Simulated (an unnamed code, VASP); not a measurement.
# Te2Mo in two plane-wave programs

Wanted: the spread between two codes on one cell, functional and k mesh.

Method: plane waves, with VASP 6.6.1 beside it; band structure at LDA and band structure at r2SCAN, in the unnamed code.

The database entry behind the starting cell has ideal inner coordinates that were not refined, so it need not match the best structure at ambient conditions.

### 1. The structure

The structure is hexagonal, space group P6_3/mmc (No. 194). Conventional cell: a = 3.519 Å, b = 3.519 Å, c = 13.964 Å, α = 90.00°, β = 90.00°, γ = 120.00°. Nearest to Te lie 3 Mo at 2.68 Å. Nearest to Mo lie 6 Te at 2.68 Å. Farther neighbours and most contacts between anions are not listed.

Structure file:

```xyz
6
Lattice="3.5190 0.0000 0.0000 -1.7595 3.0475 0.0000 0.0000 0.0000 13.9640" Properties=species:S:1:pos:R:3 pbc="T T T"
Te    1.7595    1.0158    5.2365
Te    0.0000    2.0317   12.2185
Te    1.7595    1.0158    1.7455
Te    0.0000    2.0317    8.7275
Mo    1.7595    1.0158   10.4730
Mo    0.0000    2.0317    3.4910
```

### 2. VASP: band structure, LDA

Levels along a path test the potential and the projectors away from the mesh points.

Lines of VASP's logs that name or quote its potential files are left out.

Input file INCAR:

```
SYSTEM = Te2Mo
PREC = Accurate
ENCUT = 350
EDIFF = 1E-06
NELM = 100
ISMEAR = 0
SIGMA = 0.03
LREAL = .FALSE.
ALGO = Normal
GGA = CA
NBANDS = 45
ISPIN = 2
MAGMOM = 0 0 0 0 1 -1
LMAXMIX = 4
LORBIT = 11
LWAVE = .FALSE.
LCHARG = .FALSE.
KPAR = 4
```

Input file POSCAR:

```
Te2Mo
1.0
    3.5190000000      0.0000000000      0.0000000000
   -1.7595000000      3.0475433959      0.0000000000
    0.0000000000      0.0000000000     13.9640000000
Te Mo
4 2
Direct
    0.6666666667      0.3333333333      0.3750000000
    0.3333333333      0.6666666667      0.8750000000
    0.6666666667      0.3333333333      0.1250000000
    0.3333333333      0.6666666667      0.6250000000
    0.6666666667      0.3333333333      0.7500000000
    0.3333333333      0.6666666667      0.2500000000
```

Input file KPOINTS:

```
Automatic mesh
0
Gamma
8 8 2
0 0 0
```

Input file KPOINTS_OPT:

```
Line mode
8
Line-mode
Reciprocal
  0.00000000   0.00000000   0.00000000 GAMMA
  0.50000000   0.00000000   0.00000000 M

  0.50000000   0.00000000   0.00000000 M
  0.33333333   0.33333333   0.00000000 K

  0.33333333   0.33333333   0.00000000 K
  0.00000000   0.00000000   0.00000000 GAMMA

  0.00000000   0.00000000   0.00000000 GAMMA
  0.00000000   0.00000000   0.50000000 A

  0.00000000   0.00000000   0.50000000 A
  0.50000000   0.00000000   0.50000000 L

  0.50000000   0.00000000   0.50000000 L
  0.33333333   0.33333333   0.50000000 H

  0.33333333   0.33333333   0.50000000 H
  0.00000000   0.00000000   0.50000000 A

  0.50000000   0.00000000   0.50000000 L
  0.50000000   0.00000000   0.00000000 M

  0.33333333   0.33333333   0.00000000 K
  0.33333333   0.33333333   0.50000000 H
```

Potentials, in the order of the species: Te and Mo_sv (LDA family, release 64).

Launch:

```console
$ mpirun -np 4 vasp_std
```

Numbers of over 12 decimals in the logs are rounded to 6 here.

The log of the run:

```text
[banner, memory and clock lines left out]
running    4 mpi-ranks, on    1 nodes
 distrk:  each k-point on    1 cores,    4 groups
 distr:  one band on    1 cores,    1 groups

 POSCAR found type information on POSCAR TeMo
 POSCAR found :  2 types and       6 ions
 LDA part: xc-table for (Slater(with rela. corr.)+CA(PZ))
 , standard interpolation
 POSCAR, INCAR and KPOINTS ok, starting setup
 FFT: planning ... GRIDC
 FFT: planning ... GRID_SOFT
 FFT: planning ... GRID
 WAVECAR not read
 entering main loop
       N       E                     dE             d eps       ncg     rms          rms(c)
DAV:   1     0.303126182070E+03    0.30313E+03   -0.21496E+04  4184   0.757E+02
DAV:   2    -0.270101098714E+02   -0.33014E+03   -0.31518E+03  4266   0.235E+02
DAV:   3    -0.420125098485E+02   -0.15002E+02   -0.14797E+02  4257   0.450E+01
DAV:   4    -0.422683010420E+02   -0.25579E+00   -0.25565E+00  4171   0.596E+00
DAV:   5    -0.422758869544E+02   -0.75859E-02   -0.75858E-02  4280   0.964E-01    0.246E+01
DAV:   6    -0.414934410546E+02    0.78245E+00   -0.39771E+00  3920   0.106E+01    0.988E+00
DAV:   7    -0.414306642474E+02    0.62777E-01   -0.21240E+00  3736   0.785E+00    0.705E+00
DAV:   8    -0.411586692938E+02    0.27199E+00   -0.52805E-01  3896   0.412E+00    0.204E+00
DAV:   9    -0.411718418251E+02   -0.13173E-01   -0.57571E-02  4200   0.838E-01    0.808E-01
DAV:  10    -0.411764348542E+02   -0.45930E-02   -0.24269E-03  4142   0.219E-01    0.520E-01
DAV:  11    -0.411789619437E+02   -0.25271E-02   -0.35606E-03  4288   0.316E-01    0.155E-01
DAV:  12    -0.411792823741E+02   -0.32043E-03   -0.27104E-04  4280   0.661E-02    0.980E-02
DAV:  13    -0.411793134861E+02   -0.31112E-04   -0.34819E-05  4043   0.265E-02    0.546E-02
DAV:  14    -0.411793741852E+02   -0.60699E-04   -0.19308E-05  4400   0.205E-02    0.326E-02
DAV:  15    -0.411793773008E+02   -0.31156E-05   -0.13586E-05  4290   0.188E-02    0.839E-03
DAV:  16    -0.411793775812E+02   -0.28039E-06   -0.13603E-06  2364   0.450E-03
   1 F= -.41179378E+02 E0= -.41179378E+02  d E =-.218838E-45  mag=    -0.0000
 Start KPOINTS_OPT (optional k-point list driver)
k-point batch [1-20\72]
       N       E                     dE             ncg
DAV:   1    -0.124860968010E+04   -0.24313E+05     4216
DAV:   2    -0.790104371783E+04   -0.66524E+04     4250
DAV:   3    -0.819869410731E+04   -0.29765E+03     4165
DAV:   4    -0.820366135880E+04   -0.49673E+01     4172
DAV:   5    -0.820380882612E+04   -0.14747E+00     4179
DAV:   6    -0.820381449386E+04   -0.56677E-02     4250
DAV:   7    -0.820381477272E+04   -0.27886E-03     4215
DAV:   8    -0.820381478737E+04   -0.14651E-04     3373
DAV:   9    -0.820381478819E+04   -0.82152E-06     2615
[...]
k-point batch [61-72\72]
       N       E                     dE             ncg
DAV:   1     0.603942178555E+04   -0.19769E+05     2560
DAV:   2     0.222171124128E+04   -0.38177E+04     2523
DAV:   3     0.204527174012E+04   -0.17644E+03     2487
DAV:   4     0.204241813526E+04   -0.28536E+01     2457
DAV:   5     0.204234095043E+04   -0.77185E-01     2460
DAV:   6     0.204233776946E+04   -0.31810E-02     2489
DAV:   7     0.204233761960E+04   -0.14986E-03     2474
DAV:   8     0.204233761229E+04   -0.73102E-05     1842
DAV:   9     0.204233761193E+04   -0.36541E-06     1441
```

OUTCAR, selected parts (step 2):

```text
ion  position               nearest neighbor table
   1  0.667  0.333  0.375-   6 2.68   6 2.68   6 2.68   3 3.49
   2  0.333  0.667  0.875-   5 2.68   5 2.68   5 2.68   4 3.49
   3  0.667  0.333  0.125-   6 2.68   6 2.68   6 2.68   1 3.49
   4  0.333  0.667  0.625-   5 2.68   5 2.68   5 2.68   2 3.49
   5  0.667  0.333  0.750-   2 2.68   4 2.68   2 2.68   4 2.68   2 2.68   4 2.68
   6  0.333  0.667  0.250-   1 2.68   3 2.68   1 2.68   3 2.68   1 2.68   3 2.68

  LATTYP: Found a hexagonal cell.
 ALAT       =     3.5190000000
 C/A-ratio  =     3.9681727764

 Subroutine GETGRP returns: Found 24 space group operations
 (whereof 12 operations were pure point group operations)

The static configuration has the point symmetry D_3d.
 The point group associated with its full space group is D_6h.

 Found     20 irreducible k-points:

   k-points           NKPTS =     20   k-points in BZ     NKDIM =     20   number of bands    NBANDS=     45

   dimension x,y,z NGX =    24 NGY =   24 NGZ =   90
   dimension x,y,z NGXF=    48 NGYF=   48 NGZF=  180

   ENCUT  =  350.0 eV  25.72 Ry    5.07 a.u.   5.37  5.37 21.30*2*pi/ulx,y,z

   NELECT =      52.0000    total number of electrons

 k-points in reciprocal lattice and weights: Automatic mesh
   0.00000000  0.00000000  0.00000000       0.008
   0.12500000  0.00000000  0.00000000       0.047
   0.25000000  0.00000000  0.00000000       0.047
   0.37500000  0.00000000  0.00000000       0.047
   0.50000000  0.00000000  0.00000000       0.023
   0.12500000  0.12500000  0.00000000       0.047
   0.25000000  0.12500000  0.00000000       0.094
   0.37500000  0.12500000  0.00000000       0.094
   0.25000000  0.25000000  0.00000000       0.047
[...]
0.25000000  0.25000000  0.50000000       0.047
   0.37500000  0.25000000  0.50000000       0.047

 average (electrostatic) potential at core
       1 -86.9723       2 -86.9723       3 -86.9723       4 -86.9723       5 -73.5103
       6 -73.5103

 E-fermi :   8.3896

 spin component 1
 k-point     1 :       0.0000    0.0000    0.0000
  band No.  band energies     occupation
    ...
     22       6.8101      1.00000
     23       6.8101      1.00000
     24       7.0299      1.00000
     25       7.7381      1.00000
     26       8.0953      1.00000
     27      10.9502      0.00000
     28      10.9502      0.00000
     29      11.0496      0.00000
     30      11.0496      0.00000
     31      11.2599      0.00000
    ...

 k-point     2 :       0.1250    0.0000    0.0000
  band No.  band energies     occupation
    ...
     22       6.5382      1.00000
     23       6.8174      1.00000
     24       7.0611      1.00000
     25       7.8375      1.00000
     26       7.9636      1.00000
     27      10.3525      0.00000
     28      10.3583      0.00000
     29      10.3922      0.00000
     30      10.5174      0.00000
     31      10.7730      0.00000
    ...

 k-point     3 :       0.2500    0.0000    0.0000
  band No.  band energies     occupation
    ...
     22       6.5583      1.00000
     23       6.6177      1.00000
     24       6.9195      1.00000
     25       7.0998      1.00000
     26       7.3029      1.00000
     27       9.2547      0.00000
     28       9.8759      0.00000
     29       9.9439      0.00000
     30       9.9975      0.00000
     31      10.2047      0.00000
    ...

 k-point     4 :       0.3750    0.0000    0.0000
  band No.  band energies     occupation
    ...
     22       6.6353      1.00000
     23       6.6802      1.00000
     24       6.9151      1.00000
     25       7.0814      1.00000
     26       7.2249      1.00000
     27       9.2337      0.00000
     28       9.3617      0.00000
     29       9.5151      0.00000
     30       9.7514      0.00000
     31      10.4490      0.00000
    ...

 k-point     5 :       0.5000    0.0000    0.0000
  band No.  band energies     occupation
    ...
     22       6.3230      1.00000
     23       6.9788      1.00000
     24       7.0372      1.00000
     25       7.3099      1.00000
     26       7.5320      1.00000
     27       9.1795      0.00000
     28       9.2347      0.00000
     29       9.4556      0.00000
     30       9.7106      0.00000
     31      10.7431      0.00000
    ...

 k-point     6 :       0.1250    0.1250    0.0000
  band No.  band energies     occupation
    ...
     22       6.3377      1.00000
     23       6.9619      1.00000
     24       7.0414      1.00000
     25       7.3513      1.00000
     26       7.7455      1.00000
     27       9.3988      0.00000
     28       9.7715      0.00000
     29      10.0054      0.00000
     30      10.0206      0.00000
     31      10.2611      0.00000
    ...

  Total       -0.8037563     -0.8037563      2.9342591     -0.0000000      0.0000000      0.0000000
  in kB       -8.5991589     -8.5991589     31.3927992     -0.0000000      0.0000000      0.0000000
  external PRESSURE =       4.7314938 kB  Pullay stress =       0.0000000 kB

  energy-cutoff  :      350.00
  volume of cell :      149.75
      direct lattice vectors                 reciprocal lattice vectors
     3.519000000  0.000000000  0.000000000     0.284171640  0.164066573  0.000000000
    -1.759500000  3.047543396  0.000000000     0.000000000  0.328133145  0.000000000
     0.000000000  0.000000000 13.964000000     0.000000000  0.000000000  0.071612718

 POSITION                                       TOTAL-FORCE (eV/Angst)
 -----------------------------------------------------------------------------------
      1.75950      1.01585      5.23650        -0.000000      0.000000      0.606516
     -0.00000      2.03170     12.21850        -0.000000     -0.000000      0.606516
      1.75950      1.01585      1.74550        -0.000000      0.000000     -0.606516
     -0.00000      2.03170      8.72750        -0.000000     -0.000000     -0.606516
      1.75950      1.01585     10.47300        -0.000000      0.000000     -0.000000
     -0.00000      2.03170      3.49100         0.000000     -0.000000     -0.000000
 -----------------------------------------------------------------------------------
    total drift:                               -0.000000      0.000000     -0.000000

  FREE ENERGIE OF THE ION-ELECTRON SYSTEM (eV)
  ---------------------------------------------------
  free  energy   TOTEN  =       -41.1793775812 eV

  energy  without entropy=      -41.1793775812  energy(sigma->0) =      -41.17937758

 total charge
# of ion       s       p       d       tot
------------------------------------------
    1        1.390   2.004   0.072   3.466
    2        1.390   2.004   0.072   3.466
    3        1.390   2.004   0.072   3.466
    4        1.390   2.004   0.072   3.466
    5        2.270   6.160   4.063  12.492
    6        2.270   6.160   4.063  12.492
--------------------------------------------------
tot         10.100  20.335   8.414  38.850

 magnetization (x)
# of ion       s       p       d       tot
------------------------------------------
    1        0.000   0.000  -0.000   0.000
    2       -0.000  -0.000   0.000  -0.000
    3        0.000   0.000  -0.000   0.000
    4       -0.000  -0.000   0.000  -0.000
    5        0.000   0.000  -0.000  -0.000
    6       -0.000  -0.000   0.000   0.000
--------------------------------------------------
tot          0.000   0.000   0.000   0.000

[... 1 further part left out ...]
```

The moments of the start collapse, so the state is non-magnetic; other starts or orders were not tried.

(Continued in part 2 of 2.)

[Lines on the potential files, build, host, timing and source positions are cut from VASP's logs without a mark.]

[Logs are printed without paths, hosts, clocks, repeated set-up lines and the standing remarks that a program may print on its own settings, such as how far it seeks lower states.]

[Hosts, paths, dates, database ids (printed as entryN), source tags and the programs' standing remarks are cut or masked in the printed files.]
